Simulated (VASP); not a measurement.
# MoCl6 (P-31m) in VASP: single point with r2SCAN

Aim: the single point of MoCl6 with r2SCAN.

Program: VASP 6.6.1. These are calculated values, not measurements. Logs are shortened: lines on timing, memory, paths and dates and some standing lists are left out, and cuts for length are marked.

## 1. The structure

It takes space group P-31m (No. 162, trigonal). Conventional cell: a = 6.172 Å, b = 6.172 Å, c = 5.662 Å, α = 90.00°, β = 90.00°, γ = 120.00°. Mo (site symmetry -3m) has 6 Cl at 2.30 Å as nearest neighbours. Cl (site symmetry m) is surrounded by 1 Mo at 2.30 Å.

The cell comes from a database or a generator and needn't be the stable form of this composition.

## 2. Single point, r2SCAN

Contents of POSCAR:

```
MoCl6
1.0
    6.1723147344      0.0000000000      0.0000000000
   -3.0861573672      5.3453813601      0.0000000000
    0.0000000000      0.0000000000      5.6619347526
Mo Cl
1 6
Direct
    0.0000000000      0.0000000000      0.5000000000
    0.3038194049      0.3038194049      0.2655166741
    0.0000000000      0.6961805951      0.2655166741
    0.6961805951      0.0000000000      0.2655166741
    0.0000000000      0.3038194049      0.7344833259
    0.3038194049      0.0000000000      0.7344833259
    0.6961805951      0.6961805951      0.7344833259
```

Contents of INCAR.step1:

```
SYSTEM = MoCl6
ALGO     = Normal         ! electronic algorithm
EDIFF    = 1E-4           ! SCF threshold, eV
ENCUT    = 520            ! plane-wave cutoff, eV
GGA      = PE             ! functional
ISMEAR   = 0              ! smearing method
LASPH    = .True.         ! aspherical terms in the spheres
LCHARG   = .False.        ! write CHGCAR
LREAL    = .False.        ! projectors in reciprocal space
LWAVE    = .True.         ! write WAVECAR
NBANDS   = 37             ! bands
NELM     = 100            ! most SCF steps
PREC     = Accurate       ! precision mode
SIGMA    = 0.02           ! smearing width, eV
```

Contents of INCAR.step2:

```
SYSTEM = MoCl6
ALGO     = Normal         ! electronic algorithm
EDIFF    = 1E-6           ! SCF threshold, eV
ENCUT    = 520            ! plane-wave cutoff, eV
ISIF     = 2              ! what is computed and relaxed
ISMEAR   = 0              ! smearing method
ISTART   = 1            
LASPH    = .True.         ! aspherical terms in the spheres
LCHARG   = .False.        ! write CHGCAR
LMIXTAU  = .True.       
LREAL    = .False.        ! projectors in reciprocal space
LWAVE    = .False.        ! write WAVECAR
METAGGA  = R2SCAN         ! meta-GGA
NBANDS   = 37             ! bands
NELM     = 100            ! most SCF steps
PREC     = Accurate       ! precision mode
SIGMA    = 0.02           ! smearing width, eV
```

Contents of KPOINTS:

```
k-points
0
Gamma
  6 6 6
  0 0 0
```

Potentials or basis: VASP PAW PBE potentials, release 64 (Mo_sv, Cl).

Run with:

```console
> cat potpaw_PBE.64/Mo_sv/POTCAR potpaw_PBE.64/Cl/POTCAR > POTCAR
> cp INCAR.step1 INCAR
> mpirun -np 1 vasp_std > vasp.out
> cp INCAR.step2 INCAR
> mpirun -np 1 vasp_std > vasp.out
```

OUTCAR:

```text
SYSTEM = MoCl6
   EDIFF = 1E-6
   ENCUT = 520
   ISIF = 2
   ISMEAR = 0
   ISTART = 1
   LASPH = .True.
   LREAL = .False.
   METAGGA = R2SCAN
   NELM = 100
   PREC = Accurate

 ion  position               nearest neighbor table
   1  0.000  0.000  0.500-   2 2.30   3 2.30   5 2.30   7 2.30   6 2.30   4 2.30
   2  0.304  0.304  0.266-   1 2.30
   3  0.000  0.696  0.266-   1 2.30
   4  0.696  0.000  0.266-   1 2.30
   5  0.000  0.304  0.734-   1 2.30
   6  0.304  0.000  0.734-   1 2.30
   7  0.696  0.696  0.734-   1 2.30

  LATTYP: Found a hexagonal cell.
 ALAT       =     6.1723147344
 C/A-ratio  =     0.9173114133

  Lattice vectors:

 A1 = (   6.1723147344,   0.0000000000,   0.0000000000)
 A2 = (  -3.0861573672,   5.3453813601,   0.0000000000)
 A3 = (   0.0000000000,   0.0000000000,   5.6619347526)

Analysis of symmetry for initial positions (statically):
=====================================================================
 Subroutine PRICEL returns:
 Original cell was already a primitive cell.

 Routine SETGRP: Setting up the symmetry group for a
 hexagonal supercell.

 Subroutine GETGRP returns: Found 12 space group operations
 (whereof 12 operations were pure point group operations)
 out of a pool of 24 trial point group operations.

The static configuration has the point symmetry D_3d.

Analysis of symmetry for dynamics (positions and initial velocities):
=====================================================================
 Subroutine PRICEL returns:
 Original cell was already a primitive cell.

 Routine SETGRP: Setting up the symmetry group for a
 hexagonal supercell.

 Subroutine GETGRP returns: Found 12 space group operations
 (whereof 12 operations were pure point group operations)
 out of a pool of 24 trial point group operations.

The dynamic configuration has the point symmetry D_3d.

 Subroutine INISYM returns: Found 12 space group operations
 (whereof 12 operations are pure point group operations),
 and found     1 'primitive' translations

----------------------------------------------------------------------------------------

                                     Primitive cell

  volume of cell :     186.8063

  direct lattice vectors                    reciprocal lattice vectors
     6.172314734  0.000000000  0.000000000     0.162013773  0.093538696  0.000000000
    -3.086157367  5.345381360  0.000000000     0.000000000  0.187077391  0.000000000
     0.000000000  0.000000000  5.661934753     0.000000000  0.000000000  0.176618072

  length of vectors
     6.172314734  6.172314734  5.661934753     0.187077391  0.187077391  0.176618072

  position of ions in fractional coordinates (direct lattice)
     0.000000000  0.000000000  0.500000000
     0.303819405  0.303819405  0.265516674
     0.000000000  0.696180595  0.265516674
     0.696180595  0.000000000  0.265516674
     0.000000000  0.303819405  0.734483326
     0.303819405  0.000000000  0.734483326
     0.696180595  0.696180595  0.734483326

  ion indices of the primitive-cell ions
   primitive index   ion index
                 1           1
                 2           2
                 3           3
                 4           4
                 5           5
                 6           6
                 7           7

----------------------------------------------------------------------------------------

 KPOINTS: k-points

Automatic generation of k-mesh.
 Grid dimensions read from file:
 generate k-points for:    6    6    6

 Generating k-lattice:

  Cartesian coordinates                     Fractional coordinates (reciprocal lattice)
     0.027002296  0.015589783  0.000000000     0.166666667  0.000000000  0.000000000
     0.000000000  0.031179565  0.000000000     0.000000000  0.166666667  0.000000000
     0.000000000  0.000000000  0.029436345     0.000000000  0.000000000  0.166666667

  Length of vectors
     0.031179565  0.031179565  0.029436345

  Shift w.r.t. Gamma in fractional coordinates (k-lattice)
     0.000000000  0.000000000  0.000000000

 Subroutine IBZKPT returns following result:
 ===========================================

 Found     34 irreducible k-points:

 Following reciprocal coordinates:
            Coordinates               Weight
  0.000000  0.000000  0.000000      1.000000
  0.166667  0.000000  0.000000      6.000000
  0.333333  0.000000  0.000000      6.000000
  0.500000  0.000000  0.000000      3.000000
  0.166667  0.166667  0.000000      6.000000
  0.333333  0.166667  0.000000     12.000000
[... 16 lines left out ...]
 -0.166667  0.333333  0.333333      6.000000
  0.333333  0.166667  0.333333     12.000000
 [... further k-points ...]
   k-points           NKPTS =     34   k-points in BZ     NKDIM =     34   number of bands    NBANDS=     37
   number of dos      NEDOS =    301   number of ions     NIONS =      7
   total plane-waves  NPLWV =  96768
   dimension x,y,z NGX =    48 NGY =   48 NGZ =   42
   dimension x,y,z NGXF=    96 NGYF=   96 NGZF=   84
   ions per type =               1   6
   NGX,Y,Z   is equivalent  to a cutoff of  12.93, 12.93, 12.33 a.u.
   NGXF,Y,Z  is equivalent  to a cutoff of  25.86, 25.86, 24.66 a.u.
 SYSTEM =  MoCl6
   PREC   = accura    normal or accurate (medium, high low for compatibility)
   ISTART =      1    job   : 0-new  1-cont  2-samecut
   ICHARG =      0    charge: 1-file 2-atom 10-const
   ISPIN  =      1    spin polarized calculation?
   LNONCOLLINEAR =      F non collinear calculations
   LSORBIT =      F    spin-orbit coupling
   LASPH  =      T    aspherical Exc in radial PAW
   ENCUT  =  520.0 eV  38.22 Ry    6.18 a.u.  11.48 11.48 10.53*2*pi/ulx,y,z
   NELM   =    100;   NELMIN=  2; NELMDL=  0     # of ELM steps
   EDIFF  = 0.1E-05   stopping-criterion for ELM
   LREAL  =      F    real-space projection
   EDIFFG = 0.1E-04   stopping-criterion for IOM
   NSW    =      0    number of steps for IOM
   IBRION =     -1    ionic relax: 0-MD 1-quasi-New 2-CG
   NFREE  =      0    steps in history (QN), initial steepest desc. (CG)
   ISIF   =      2    stress and relaxation
   ISYM   =      2    0-nonsym 1-usesym 2-fastsym
   POTIM  = 0.5000    time-step for ionic-motion
   TEBEG  =    0.0;   TEEND  =   0.0 temperature during run
   PSTRESS=    0.0 pullay stress
   NELECT =      56.0000    total number of electrons
   NUPDOWN=      -1.0000    fix difference up-down
   EMIN   =  10.00;   EMAX   =-10.00  energy-range for DOS
   EFERMI =   0.00;   METHOD = LEGACY
   ISMEAR =     0;   SIGMA  =   0.02  broadening in eV -4-tet -1-fermi 0-gaus
   EFERMI_NEDOS =   21; number of points for ismear=-14 and -15
   IALGO  =     38    algorithm
   IMIX   =      4    mixing-type and parameters
     AMIX     =   0.40;   BMIX     =  1.00
     AMIX_MAG =   1.60;   BMIX_MAG =  1.00
  volume/ion in A,a.u.               =      26.69       180.09
  Fermi-wavevector in a.u.,A,eV,Ry     =   1.095655  2.070487 16.333234  1.200459
  Thomas-Fermi vector in A             =   2.231982
   LORBIT       =      0    0 simple, 1 ext, 2 COOP (PROOUT), +10 PAW based schemes
   METAGGA = R2SCAN    functional components
   LHFCALC =     F    Hartree Fock is set to
   AEXX    =    0.0000 exact exchange contribution
   IVDW    =     0    specifies the selected vdW correction
   LEPSILON=     F    determine dielectric tensor
   LRPA    =     F    only Hartree local field effects (RPA)
 non-spin polarized calculation
 Gauss-broadening in eV      SIGMA  =   0.02
  energy-cutoff  :      520.00
  volume of cell :      186.81
 maximum number of plane-waves:      5067
 NGX is ok and might be reduce to    48
   NGX = 23   NGY = 23   NGZ = 21

 number of electron      56.0000005 magnetization

 Free energy of the ion-electron system (eV)
  ---------------------------------------------------
  ext. energy  EPLUGINS =         0.00000000
  ---------------------------------------------------
  free energy    TOTEN  =       -68.88015189 eV

  energy without entropy =      -68.88015189  energy(sigma->0) =      -68.88015189

 E-fermi :  -0.1209     XC(G=0):  -8.7759

 val. band max:       -0.2328512570   @ k =   0.3333   0.3333   0.0000
 cond. band min:       0.9693603188   @ k =   0.0000   0.0000   0.0000
 fundamental gap:      1.2022115758
 Fermi energy:        -0.1208665136

 k-point     1 :       0.0000    0.0000    0.0000
  band No.  band energies     occupation
      1     -64.2610      2.00000
      2     -37.5088      2.00000
      3     -37.5088      2.00000
      4     -37.5079      2.00000
      5     -15.1694      2.00000
      6     -14.3080      2.00000
[... 29 lines left out ...]
     36       9.4038      0.00000
     37      10.1465      0.00000

 k-point     2 :       0.1667    0.0000    0.0000
  band No.  band energies     occupation
      1     -64.2610      2.00000
      2     -37.5088      2.00000
      3     -37.5088      2.00000
      4     -37.5079      2.00000
      5     -15.1282      2.00000
      6     -14.3144      2.00000
[... 29 lines left out ...]
     36       9.6283      0.00000
     37      10.2891      0.00000

 k-point     3 :       0.3333    0.0000    0.0000
  band No.  band energies     occupation
      1     -64.2610      2.00000
      2     -37.5088      2.00000
      3     -37.5088      2.00000
      4     -37.5079      2.00000
      5     -15.0304      2.00000
      6     -14.3294      2.00000
[... 29 lines left out ...]
     36      10.2890      0.00000
     37      10.4306      0.00000
[... 761 lines left out ...]
 k-point    23 :      -0.1667    0.3333    0.3333
  band No.  band energies     occupation
      1     -64.2610      2.00000
      2     -37.5088      2.00000
      3     -37.5088      2.00000
      4     -37.5079      2.00000
      5     -14.9331      2.00000
      6     -14.3861      2.00000
[... 29 lines left out ...]
     36       9.9795      0.00000
     37      10.3352      0.00000

 k-point    24 :       0.3333    0.1667    0.3333
  band No.  band energies     occupation
      1     -64.2610      2.00000
      2     -37.5088      2.00000
      3     -37.5088      2.00000
      4     -37.5079      2.00000
      5     -14.8494      2.00000
      6     -14.3973      2.00000
[... 29 lines left out ...]
     36       9.8899      0.00000
     37      10.0897      0.00000

 [... further k-points ...]

------------------------ aborting loop because EDIFF is reached ----------------------------------------

  FORCE on cell =-STRESS in cart. coord.  units (eV):
  Direction    XX          YY          ZZ          XY          YZ          ZX
  --------------------------------------------------------------------------------------
  -------------------------------------------------------------------------------------
  Total       -0.1535722     -0.1535722     -0.1641526      0.0000000      0.0000000      0.0000000
  in kB       -1.3171385     -1.3171385     -1.4078834      0.0000000      0.0000000      0.0000000
  external PRESSURE =      -1.3473868 kB  Pullay stress =       0.0000000 kB

 VOLUME and BASIS-vectors are now :
 -----------------------------------------------------------------------------
  energy-cutoff  :      520.00
  volume of cell :      186.81
      direct lattice vectors                 reciprocal lattice vectors
     6.172314734  0.000000000  0.000000000     0.162013773  0.093538696  0.000000000
    -3.086157367  5.345381360  0.000000000     0.000000000  0.187077391  0.000000000
     0.000000000  0.000000000  5.661934753     0.000000000  0.000000000  0.176618072

 POSITION                                       TOTAL-FORCE (eV/Angst)
 -----------------------------------------------------------------------------------
      0.00000      0.00000      2.83097        -0.000000     -0.000000      0.000000
      0.93763      1.62403      1.50334        -0.006094     -0.010555      0.009433
     -2.14852      3.72135      1.50334        -0.006094      0.010555      0.009433
      4.29705      0.00000      1.50334         0.012188     -0.000000      0.009433
     -0.93763      1.62403      4.15860         0.006094     -0.010555     -0.009433
      1.87527      0.00000      4.15860        -0.012188     -0.000000     -0.009433
      2.14852      3.72135      4.15860         0.006094      0.010555     -0.009433
 -----------------------------------------------------------------------------------
    total drift:                               -0.000000     -0.000000      0.000000

  FREE ENERGIE OF THE ION-ELECTRON SYSTEM (eV)
  ---------------------------------------------------
  free  energy   TOTEN  =       -68.8801518891 eV

  energy  without entropy=      -68.8801518891  energy(sigma->0) =      -68.88015189
```

Run time: 12 min. Hardware: 1 thread of Intel Xeon Platinum 8259CL at 2.50GHz (Skylake/Cascade Lake), shared host; peak memory 0.45 GiB.

What came out:

* Free energy: -68.8802 eV
* Pressure: -0.1 GPa
* Largest force: 0.015 eV/Å
* Band gap on the k mesh: 1.20 eV, indirect (least direct gap 1.34 eV)

Forces on the atoms (eV/Å):
```
Mo   0.000  0.000  0.000
Cl  -0.006 -0.011  0.009
Cl  -0.006  0.011  0.009
Cl   0.012  0.000  0.009
Cl   0.006 -0.011 -0.009
Cl  -0.012  0.000 -0.009
Cl   0.006  0.011 -0.009
```

Caveat: the PAW data sets were made with another functional, which shifts forces and pressure a little. A k mesh can miss the band edges.
